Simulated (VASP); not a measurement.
# Scandium: the relaxed cell at several levels

How close do the usual functionals, with and without dispersion, come to the cell of Scandium? The levels: PBE, LDA, r2SCAN and PBE + D3(BJ). The start is a cell from a database of measured crystal structures.

Program: VASP 6.6.1. Level of theory: PBE; plane waves and PAW (Sc_sv), in the first sound run; inputs show where later runs differ. Results are calculated unless marked as measured.

**What experiment says.**

For Sc, hcp (literature value), “Electronic structure investigation of the cubic inverse perovskite Sc3AlN” (2011, arxiv:1112.2697) quotes earlier work: lattice constant a (hexagonal a) 3.31 Å [Literature experimental value used as calculation input; sample form not stated].

### Step 1. Starting point

Before any relaxation, the start is as follows. It takes space group P6_3/mmc (No. 194, hexagonal). The conventional cell has a = 3.309 Å, b = 3.309 Å, c = 5.268 Å, α = 90.00°, β = 90.00°, γ = 120.00°. Nearest to Sc lie 12 Sc at 3.25 to 3.31 Å.

As a file:

```xyz
2
Lattice="3.3088 0.0000 0.0000 -1.6544 2.8655 0.0000 0.0000 0.0000 5.2680" Properties=species:S:1:pos:R:3 pbc="T T T"
Sc    0.0000    1.9103    1.3170
Sc    1.6544    0.9552    3.9510
```

### Step 2. Relaxation with PBE

Properties are meant for the cell that this level of theory prefers, so cell and atoms are relaxed first (ISIF = 3) until forces and stress are small; EDIFFG sets the threshold. PBE, the usual starting point, adds the gradient of the density.

INCAR reads:

```
SYSTEM = Sc
PREC = Accurate
ENCUT = 520
EDIFF = 1E-06
NELM = 100
ISMEAR = -1
SIGMA = 0.05
LREAL = .FALSE.
ALGO = Normal
GGA = PE
NBANDS = 17
LASPH = .TRUE.
LORBIT = 11
LWAVE = .FALSE.
LCHARG = .FALSE.
KPAR = 2
IBRION = 2
NSW = 60
ISIF = 3
EDIFFG = -0.01
```

POSCAR reads:

```
Sc
1.0
    3.3088000000      0.0000000000      0.0000000000
   -1.6544000000      2.8655048560      0.0000000000
    0.0000000000      0.0000000000      5.2680000000
Sc
2
Direct
    0.3333333333      0.6666666667      0.2500000000
    0.6666666667      0.3333333333      0.7500000000
```

KPOINTS reads:

```
Automatic mesh
0
Gamma
8 8 4
0 0 0
```

Potentials, in the order of the species: Sc_sv (PBE family, release 64).

Launch:

```bash
mpirun -np 2 vasp_std
```

What it wrote:

```text
[banner, memory and clock lines left out]
running    2 mpi-ranks, on    1 nodes
 distrk:  each k-point on    1 cores,    2 groups
 distr:  one band on    1 cores,    1 groups

 POSCAR found type information on POSCAR Sc
 POSCAR found :  1 types and       2 ions
 LDA part: xc-table for (Slater+PW92), standard interpolation
 POSCAR, INCAR and KPOINTS ok, starting setup
 FFT: planning ... GRIDC
 FFT: planning ... GRID_SOFT
 FFT: planning ... GRID
 WAVECAR not read
 entering main loop
       N       E                     dE             d eps       ncg     rms          rms(c)
DAV:   1     0.360361291691E+03    0.36036E+03   -0.11124E+04  1028   0.137E+03
DAV:   2     0.733345482328E+01   -0.35303E+03   -0.34696E+03  1276   0.565E+02
DAV:   3    -0.135382930411E+02   -0.20872E+02   -0.20356E+02  1653   0.163E+02
DAV:   4    -0.139211318102E+02   -0.38284E+00   -0.36227E+00  1556   0.206E+01
DAV:   5    -0.139270294976E+02   -0.58977E-02   -0.58955E-02  1692   0.258E+00    0.750E+00
DAV:   6    -0.126836984640E+02    0.12433E+01   -0.28817E+00  1316   0.196E+01    0.223E+00
DAV:   7    -0.125279519647E+02    0.15575E+00   -0.69746E-01  1348   0.882E+00    0.876E-01
DAV:   8    -0.125178367906E+02    0.10115E-01   -0.29771E-02  1424   0.230E+00    0.246E-01
DAV:   9    -0.125163028986E+02    0.15339E-02   -0.84845E-03  1371   0.101E+00    0.205E-02
DAV:  10    -0.125163221013E+02   -0.19203E-04   -0.12770E-04  1707   0.159E-01    0.911E-03
DAV:  11    -0.125163157945E+02    0.63068E-05   -0.42386E-06  1259   0.260E-02    0.233E-03
DAV:  12    -0.125163183706E+02   -0.25761E-05   -0.48581E-07   873   0.104E-02    0.105E-03
DAV:  13    -0.125163180690E+02    0.30164E-06   -0.81788E-08   734   0.539E-03
   1 F= -.12516318E+02 E0= -.12501583E+02  d E =-.125163E+02
 curvature:   0.00 expect dE= 0.000E+00 dE for cont linesearch  0.000E+00
 trial: gam= 0.00000 g(F)=  0.167E-46 g(S)=  0.860E-02 ort = 0.000E+00 (trialstep = 0.100E+01)
 search vector abs. value=  0.860E-02
 bond charge predicted
       N       E                     dE             d eps       ncg     rms          rms(c)
DAV:   1    -0.125798834263E+02   -0.63565E-01   -0.27149E+00  1385   0.311E+01    0.173E+00
DAV:   2    -0.125306784656E+02    0.49205E-01   -0.25600E-01  1466   0.766E+00    0.671E-01
DAV:   3    -0.125219734016E+02    0.87051E-02   -0.29197E-02  1656   0.218E+00    0.258E-01
DAV:   4    -0.125213902884E+02    0.58311E-03   -0.19559E-03  1890   0.529E-01    0.533E-02
DAV:   5    -0.125213775010E+02    0.12787E-04   -0.15920E-04  1623   0.149E-01    0.157E-02
DAV:   6    -0.125213747786E+02    0.27224E-05   -0.14060E-05  1717   0.575E-02    0.185E-03
DAV:   7    -0.125213747077E+02    0.70887E-07   -0.47920E-07   785   0.110E-02
   2 F= -.12521375E+02 E0= -.12507191E+02  d E =-.505664E-02
[...]
3 F= -.12521544E+02 E0= -.12507444E+02  d E =-.522634E-02
[...]
4 F= -.12522270E+02 E0= -.12508173E+02  d E =-.725478E-03
[...]
5 F= -.12522296E+02 E0= -.12508200E+02  d E =-.751446E-03
[...]
6 F= -.12522296E+02 E0= -.12508201E+02  d E =-.751191E-03
 curvature:  -0.75 expect dE=-0.193E-04 dE for cont linesearch -0.103E-08
 trial: gam= 0.07305 g(F)=  0.218E-47 g(S)=  0.258E-04 ort =-0.132E-05 (trialstep = 0.109E+01)
 search vector abs. value=  0.323E-04
 bond charge predicted
       N       E                     dE             d eps       ncg     rms          rms(c)
DAV:   1    -0.125224869720E+02   -0.19122E-03   -0.10906E-02  1346   0.205E+00    0.102E-01
DAV:   2    -0.125223491963E+02    0.13778E-03   -0.11688E-03  1533   0.577E-01    0.441E-02
DAV:   3    -0.125223113125E+02    0.37884E-04   -0.11737E-04  1655   0.140E-01    0.155E-02
DAV:   4    -0.125223099482E+02    0.13643E-05   -0.81492E-06  1489   0.342E-02    0.445E-03
DAV:   5    -0.125223098791E+02    0.69073E-07   -0.75437E-07   680   0.153E-02
   7 F= -.12522310E+02 E0= -.12508250E+02  d E =-.142786E-04
 trial-energy change:   -0.000014  1 .order   -0.000017   -0.000028   -0.000005
 step:   1.3558(harm=  1.3558)  dis= 0.00000  next Energy=   -12.522313 (dE=-0.174E-04)
 reached required accuracy - stopping structural energy minimisation
```

Elapsed: 42 s, on 2 MPI ranks of Intel Xeon 6975P-C (Granite Rapids), shared host; peak memory 0.36 GiB.

The logs omit lines about the potential files and the build; timing stands in the text.

From OUTCAR (step 2):

```text
ion  position               nearest neighbor table
   1  0.333  0.667  0.250-   2 3.25   2 3.25   2 3.25   2 3.25   2 3.25   2 3.25
   2  0.667  0.333  0.750-   1 3.25   1 3.25   1 3.25   1 3.25   1 3.25   1 3.25

  LATTYP: Found a hexagonal cell.
 ALAT       =     3.3088000000
 C/A-ratio  =     1.5921179884

 Subroutine GETGRP returns: Found 24 space group operations
 (whereof 12 operations were pure point group operations)

The static configuration has the point symmetry D_3d.
 The point group associated with its full space group is D_6h.

 Found     30 irreducible k-points:

   k-points           NKPTS =     30   k-points in BZ     NKDIM =     30   number of bands    NBANDS=     17

   dimension x,y,z NGX =    28 NGY =   28 NGZ =   40
   dimension x,y,z NGXF=    56 NGYF=   56 NGZF=   80

   ENCUT  =  520.0 eV  38.22 Ry    6.18 a.u.   6.15  6.15  9.79*2*pi/ulx,y,z

   NELECT =      22.0000    total number of electrons

 k-points in reciprocal lattice and weights: Automatic mesh
   0.00000000  0.00000000  0.00000000       0.004
   0.12500000  0.00000000  0.00000000       0.023
   0.25000000  0.00000000  0.00000000       0.023
   0.37500000  0.00000000  0.00000000       0.023
   0.50000000  0.00000000  0.00000000       0.012
   0.12500000  0.12500000  0.00000000       0.023
   0.25000000  0.12500000  0.00000000       0.047
   0.37500000  0.12500000  0.00000000       0.047
   0.25000000  0.25000000  0.00000000       0.023
[...]
0.25000000  0.25000000  0.50000000       0.023
   0.37500000  0.25000000  0.50000000       0.023

 average (electrostatic) potential at core
       1 -47.2495       2 -47.2495

 E-fermi :   3.6850

 k-point     1 :       0.0000    0.0000    0.0000
  band No.  band energies     occupation
    ...
      6     -24.1576      2.00000
      7     -24.1576      2.00000
      8     -24.1198      2.00000
      9      -1.4464      2.00000
     10       2.0543      2.00000
     11       4.3200      0.00001
     12       5.2687      0.00000
     13       5.2687      0.00000
     14       5.5527      0.00000
     15       5.7226      0.00000
    ...

 k-point     2 :       0.1250    0.0000    0.0000
  band No.  band energies     occupation
    ...
      6     -24.1965      2.00000
      7     -24.1624      2.00000
      8     -24.1296      2.00000
      9      -1.1107      2.00000
     10       2.3244      2.00000
     11       4.0390      0.00168
     12       4.7997      0.00000
     13       5.5116      0.00000
     14       5.5180      0.00000
     15       5.7595      0.00000
    ...

 k-point     3 :       0.2500    0.0000    0.0000
  band No.  band energies     occupation
    ...
      7     -24.1752      2.00000
      8     -24.1588      2.00000
      9      -0.1782      2.00000
     10       2.8932      2.00000
     11       3.5325      1.90961
     12       4.1104      0.00040
     13       5.1991      0.00000
     14       5.3991      0.00000
     15       5.4236      0.00000
     16       6.1808      0.00000
    ...

  Total       -0.0110506     -0.0110506     -0.0063313      0.0000000      0.0000000      0.0000000
  in kB       -0.3593690     -0.3593690     -0.2058970      0.0000000      0.0000000      0.0000000
  external PRESSURE =      -0.3082117 kB  Pullay stress =       0.0000000 kB

  energy-cutoff  :      520.00
  volume of cell :       49.27
      direct lattice vectors                 reciprocal lattice vectors
     3.321328045  0.000000000  0.000000000     0.301084381  0.173831149  0.000000000
    -1.660664022  2.876354461 -0.000000000     0.000000000  0.347662297  0.000000000
    -0.000000000  0.000000000  5.157035807    -0.000000000  0.000000000  0.193909842

 POSITION                                       TOTAL-FORCE (eV/Angst)
 -----------------------------------------------------------------------------------
     -0.00000      1.91757      1.28926        -0.000000      0.000000      0.000000
      1.66066      0.95878      3.86778         0.000000     -0.000000      0.000000
 -----------------------------------------------------------------------------------
    total drift:                                0.000000     -0.000000      0.000000

  FREE ENERGIE OF THE ION-ELECTRON SYSTEM (eV)
  ---------------------------------------------------
  free  energy   TOTEN  =       -12.5223098791 eV

  energy  without entropy=      -12.4941901283  energy(sigma->0) =      -12.50825000

 reached required accuracy - stopping structural energy minimisation

 total charge
# of ion       s       p       d       tot
------------------------------------------
    1        2.274   6.103   1.004   9.380
    2        2.274   6.103   1.004   9.380
--------------------------------------------------
tot          4.548  12.206   2.007  18.760

[... 3 further parts left out ...]
```

The k-mesh is coarse for a metal. The run keeps the 24 symmetry operations of its start, so it cannot find a distortion of lower symmetry.

Relaxation path:

| step | energy less that of the first step (eV) | largest force (eV/Å) | pressure (GPa) | volume (Å³) |
| --- | --- | --- | --- | --- |
| 1 | 0.0000 | 0.0000 | -0.70 | 49.95 |
| 2 | -0.0051 | 0.0000 | 0.15 | 49.16 |
| 3 | -0.0052 | 0.0000 | 0.31 | 49.00 |
| 4 | -0.0060 | 0.0000 | 0.02 | 49.25 |
| 5 | -0.0060 | 0.0000 | -0.03 | 49.30 |
| 6 | -0.0060 | 0.0000 | -0.05 | 49.31 |
| 7 | -0.0060 | 0.0000 | -0.03 | 49.27 |

| conventional cell, symmetrised | before | after | change |
| --- | --- | --- | --- |
| a (Å) | 3.309 | 3.321 | +0.4 % |
| b (Å) | 3.309 | 3.321 | +0.4 % |
| c (Å) | 5.268 | 5.157 | -2.1 % |
| volume (Å³/atom) | 24.97 | 24.63 | -1.4 % |

The relaxed structure:

```xyz
2
Lattice="3.3213 0.0000 0.0000 -1.6607 2.8764 0.0000 0.0000 0.0000 5.1570" Properties=species:S:1:pos:R:3 pbc="T T T"
Sc    0.0000    1.9176    1.2893
Sc    1.6607    0.9588    3.8678
```

This step gave:

```
electrons                       : 22
bands                           : 17
irreducible k-points            : 30
symmetry operations             : 24
free energy (TOTEN)             : -12.52 eV
energy at zero smearing         : -12.51 eV
Fermi energy                    : 3.685 eV
pressure                        : -0.03082 GPa
metallic                        : yes
SCF cycles over all ionic steps : 45
```

It ends with forces that vanish by symmetry and a pressure of -0.03 GPa. The volume lies -1.4 % from that of the database's start, which holds the thermal and zero-point expansion of its experiment. The conventional cell has a = 3.321 and c = 5.157 Å. Against its usual tendency, PBE gives a cell smaller than the listed one.

[end of part 1 of 2]

[Lines on the potential files, build, host, timing and source positions are cut from VASP's logs without a mark.]

[Logs are printed without paths, hosts, clocks, repeated set-up lines and the standing remarks that a program may print on its own settings, such as how far it seeks lower states.]

[Hosts, paths, dates, database ids (printed as entryN), source tags and the programs' standing remarks are cut or masked in the printed files.]

[A measured line is paired with the nearest computed mode of its activity, which favours agreement.]

[In band tables of VASP the shares of atoms and orbitals are scaled to a sum of 1 inside the atoms' spheres.]
